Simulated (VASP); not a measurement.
# BiPd (P6_3/mmc) in VASP: a series of runs, part 3 of 3

VASP 6.6.1. The steps go on from the part before.

### 5 Electric field gradients, PBEsol (zz strain of -1 %)

The input, INCAR:

```
SYSTEM = BiPd
PREC = Accurate
ENCUT = 520
EDIFF = 1E-8
ISMEAR = -1
SIGMA = 0.03
LREAL = .FALSE.
LASPH = .TRUE.
NELM = 100
ALGO = Normal
ISIF = 2
LWAVE = .FALSE.
LCHARG = .FALSE.
GGA = PS
LEFG = .TRUE.
NBANDS = 33
```

The input, KPOINTS:

```
Automatic mesh
0
G
  9 9 6
  0 0 0
```

The input, POSCAR:

```
BiPd
1.0
    4.2300011007      0.0000000000      0.0000000000
   -2.1150005504      3.6632884113      0.0000000000
    0.0000000000      0.0000000000      5.6331000000
Bi Pd
2 2
Direct
    0.3333333333      0.6666666667      0.2500000000
    0.6666666667      0.3333333333      0.7500000000
    0.0000000000      0.0000000000      0.0000000000
    0.0000000000      0.0000000000      0.5000000000
```

Potentials or basis: VASP PAW PBE potentials, release 64 (Bi_d, Pd).

Run with:

```sh
cat potpaw_PBE.64/Bi_d/POTCAR potpaw_PBE.64/Pd/POTCAR > POTCAR
mpirun -np 1 vasp_std > vasp.out
```

OUTCAR:

```text
SYSTEM = BiPd
   PREC = Accurate
   ENCUT = 520
   EDIFF = 1E-8
   ISMEAR = -1
   LREAL = .FALSE.
   LASPH = .TRUE.
   NELM = 100
   ISIF = 2
   GGA = PS

 ion  position               nearest neighbor table
   1  0.333  0.667  0.250-   3 2.82   4 2.82   3 2.82   4 2.82   3 2.82   4 2.82   2 3.73   2 3.73
                             2 3.73   2 3.73   2 3.73   2 3.73
   2  0.667  0.333  0.750-   3 2.82   4 2.82   3 2.82   4 2.82   3 2.82   4 2.82   1 3.73   1 3.73
                             1 3.73   1 3.73   1 3.73   1 3.73
   3  0.000  0.000  0.000-   4 2.82   4 2.82   1 2.82   2 2.82   2 2.82   1 2.82   2 2.82   1 2.82

   4  0.000  0.000  0.500-   3 2.82   3 2.82   1 2.82   2 2.82   2 2.82   1 2.82   2 2.82   1 2.82

  LATTYP: Found a hexagonal cell.
 ALAT       =     4.2300011007
 C/A-ratio  =     1.3317017811

  Lattice vectors:

 A1 = (   4.2300011007,   0.0000000000,   0.0000000000)
 A2 = (  -2.1150005504,   3.6632884113,   0.0000000000)
 A3 = (   0.0000000000,   0.0000000000,   5.6331000000)

Analysis of symmetry for initial positions (statically):
=====================================================================
 Subroutine PRICEL returns:
 Original cell was already a primitive cell.

 Routine SETGRP: Setting up the symmetry group for a
 hexagonal supercell.

 Subroutine GETGRP returns: Found 24 space group operations
 (whereof 12 operations were pure point group operations)
 out of a pool of 24 trial point group operations.

The static configuration has the point symmetry D_3d.
 The point group associated with its full space group is D_6h.

Analysis of symmetry for dynamics (positions and initial velocities):
[... 1040 lines left out ...]
  Direction    XX          YY          ZZ          XY          YZ          ZX
  --------------------------------------------------------------------------------------
  -------------------------------------------------------------------------------------
  Total        0.7950136      0.7950136      0.5156528     -0.0000000      0.0000000      0.0000000
  in kB       14.5923793     14.5923793      9.4647444     -0.0000000      0.0000000      0.0000000
  external PRESSURE =      12.8831677 kB  Pullay stress =       0.0000000 kB

 VOLUME and BASIS-vectors are now :
 -----------------------------------------------------------------------------
  energy-cutoff  :      520.00
  volume of cell :       87.29
      direct lattice vectors                 reciprocal lattice vectors
     4.230001101  0.000000000  0.000000000     0.236406558  0.136489390  0.000000000
    -2.115000550  3.663288411  0.000000000     0.000000000  0.272978780  0.000000000
     0.000000000  0.000000000  5.633100000     0.000000000  0.000000000  0.177522146

 POSITION                                       TOTAL-FORCE (eV/Angst)
 -----------------------------------------------------------------------------------
     -0.00000      2.44219      1.40827        -0.000000     -0.000000     -0.000000
      2.11500      1.22110      4.22483        -0.000000      0.000000      0.000000
      0.00000      0.00000      0.00000         0.000000     -0.000000     -0.000000
      0.00000      0.00000      2.81655         0.000000     -0.000000     -0.000000
 -----------------------------------------------------------------------------------
    total drift:                               -0.000000      0.000000      0.000000

  FREE ENERGIE OF THE ION-ELECTRON SYSTEM (eV)
  ---------------------------------------------------
  free  energy   TOTEN  =       -21.8079198976 eV

  energy  without entropy=      -21.7986571149  energy(sigma->0) =      -21.80328851

 Electric field gradients (V/A^2)
---------------------------------------------------------------------
 ion       V_xx      V_yy      V_zz      V_xy      V_xz      V_yz
---------------------------------------------------------------------
   1     -41.801   -41.800    83.601     0.001     0.000    -0.000
   2     -41.801   -41.800    83.601     0.001    -0.000     0.000
   3      25.298    25.298   -50.596    -0.000    -0.000     0.000
   4      25.298    25.298   -50.596    -0.000     0.000    -0.000
---------------------------------------------------------------------

 Electric field gradients after diagonalization (V/A^2)
 (convention: |V_zz| > |V_xx| > |V_yy|)
----------------------------------------------------------------------
 ion       V_xx      V_yy      V_zz     asymmetry (V_yy - V_xx)/ V_zz
----------------------------------------------------------------------
   1     -41.801   -41.800    83.601       0.000
   2     -41.801   -41.800    83.601       0.000
   3      25.299    25.298   -50.596       0.000
   4      25.299    25.298   -50.596       0.000
----------------------------------------------------------------------

           NMR quadrupolar parameters

 Cq : quadrupolar parameter    Cq=e*Q*V_zz/h
 eta: asymmetry parameters     (V_yy - V_xx)/ V_zz
 Q  : nuclear electric quadrupole moment in mb (millibarn)
----------------------------------------------------------------------
 ion       Cq(MHz)       eta       Q (mb)
----------------------------------------------------------------------
   1       0.202       0.000       1.000
   2       0.202       0.000       1.000
   3      -0.122       0.000       1.000
   4      -0.122       0.000       1.000
----------------------------------------------------------------------
```

OSZICAR:

```text
N       E                     dE             d eps       ncg     rms          rms(c)
DAV:   1     0.532407320521E+03    0.53241E+03   -0.24885E+04  3184   0.184E+03
DAV:   2     0.284867674580E+02   -0.50392E+03   -0.48442E+03  3208   0.499E+02
DAV:   3    -0.203421851543E+02   -0.48829E+02   -0.47273E+02  3704   0.161E+02
DAV:   4    -0.220838694805E+02   -0.17417E+01   -0.17353E+01  3661   0.316E+01
DAV:   5    -0.221715372916E+02   -0.87668E-01   -0.87661E-01  4697   0.668E+00    0.775E+00
DAV:   6    -0.219039781196E+02    0.26756E+00   -0.68656E-01  3666   0.670E+00    0.388E+00
DAV:   7    -0.218333106969E+02    0.70667E-01   -0.17375E-01  4003   0.395E+00    0.214E+00
DAV:   8    -0.218089632289E+02    0.24347E-01   -0.96491E-02  3402   0.222E+00    0.324E-01
DAV:   9    -0.218080135940E+02    0.94963E-03   -0.81246E-03  4001   0.938E-01    0.774E-02
DAV:  10    -0.218079157897E+02    0.97804E-04   -0.48403E-04  4114   0.251E-01    0.289E-02
DAV:  11    -0.218079203103E+02   -0.45206E-05   -0.52547E-05  3858   0.455E-02    0.538E-03
DAV:  12    -0.218079202466E+02    0.63703E-07   -0.49153E-06  4323   0.172E-02    0.367E-03
DAV:  13    -0.218079200125E+02    0.23403E-06   -0.53005E-07  3620   0.635E-03    0.800E-04
DAV:  14    -0.218079198933E+02    0.11925E-06   -0.84564E-08  3853   0.311E-03    0.305E-04
DAV:  15    -0.218079199122E+02   -0.18924E-07   -0.41289E-09  1874   0.510E-04    0.107E-04
DAV:  16    -0.218079198965E+02    0.15659E-07   -0.85035E-10  1708   0.311E-04    0.305E-05
DAV:  17    -0.218079198976E+02   -0.10914E-08   -0.26921E-10  1670   0.145E-04
   1 F= -.21807920E+02 E0= -.21803289E+02  d E =-.926278E-02
```

stdout:

```text
POSCAR found type information on POSCAR BiPd
 POSCAR found :  2 types and       4 ions
 scaLAPACK will be used
 -----------------------------------------------------------------------------
|                                                                             |
|                                                                             |
|     You enforced a specific xc type in the INCAR file but a different       |
|     I HOPE YOU KNOW WHAT YOU ARE DOING!                                     |
|                                                                             |
 -----------------------------------------------------------------------------

 LDA part: xc-table for (Slater+PW92), standard interpolation
 POSCAR, INCAR and KPOINTS ok, starting setup
 FFT: planning ... GRIDC
 FFT: planning ... GRID_SOFT
 FFT: planning ... GRID
 WAVECAR not read
 entering main loop
ion   1

ion   2

ion   3

ion   4
```

It took 2.5 min on 1 thread of AMD EPYC 7R43 (Zen 3), shared host; peak memory 0.23 GiB.

Results:

```yaml
Free_energy: -21.8079 eV
Pressure: 1.3 GPa
Band_gap_on_the_k_mesh: zero (band 25 reaches 11.43 eV, above the bottom of band 26 at 7.43 eV)
```

Levels at points of the mesh, in eV from the Fermi level:
```csv
k point,band 21,band 22,band 23,band 24,band 25,band 26,band 27,band 28,band 29,band 30
"(0.00, 0.00, 0.00)",-2.04,-2.04,0.11,0.87,0.87,2.88,3.14,3.17,3.17,3.71
"(0.00, 0.00, 0.50)",-2.94,-2.94,-0.83,-0.83,2.41,2.41,2.41,2.41,5.25,5.25
```

Electric field gradients, principal values (V/Å²):
| atom | least | middle | greatest (by size) |
| --- | --- | --- | --- |
| 1 Bi | -41.800 | -41.801 | 83.601 |
| 2 Bi | -41.800 | -41.801 | 83.601 |
| 3 Pd | 25.298 | 25.299 | -50.596 |
| 4 Pd | 25.298 | 25.299 | -50.596 |

Caveat: the cell differs from its parent crystal (zz strain of -1 %); without QUAD_EFG the Cq values of the log hold for a quadrupole moment of 1 mb, not for the nuclei; the PAW data sets were made with another functional, which shifts forces and pressure a little; spin-orbit coupling is left out, which moves the levels of the heavy elements.

### 6 The runs side by side

| cell | gap on the mesh (eV) | pressure (GPa) |
| --- | --- | --- |
| a = 4.173, b = 4.173, c = 5.613 Å, angles 90.0, 90.0, 120.0°, 4 atoms | none | 5.0 |
| a = 4.230, b = 4.230, c = 5.576 Å, angles 90.0, 90.0, 120.0°, 4 atoms | none | 2.4 |
| a = 4.230, b = 4.230, c = 5.633 Å, angles 90.0, 90.0, 120.0°, 4 atoms | none | 1.3 |

Alike in all rows: task electric field gradients; level PBEsol; potentials or basis VASP PAW PBE potentials, release 64 (Bi_d, Pd); no spin polarisation; k mesh 9 × 9 × 6; cutoff (eV) 520; smearing fermi-dirac 0.03 eV.

Caveats: the PAW data sets were made with another functional, which shifts forces and pressure a little; spin-orbit coupling is left out, which moves the levels of the heavy elements.

Total energies depend on the potentials used, so only differences within one code and one set of settings carry meaning.
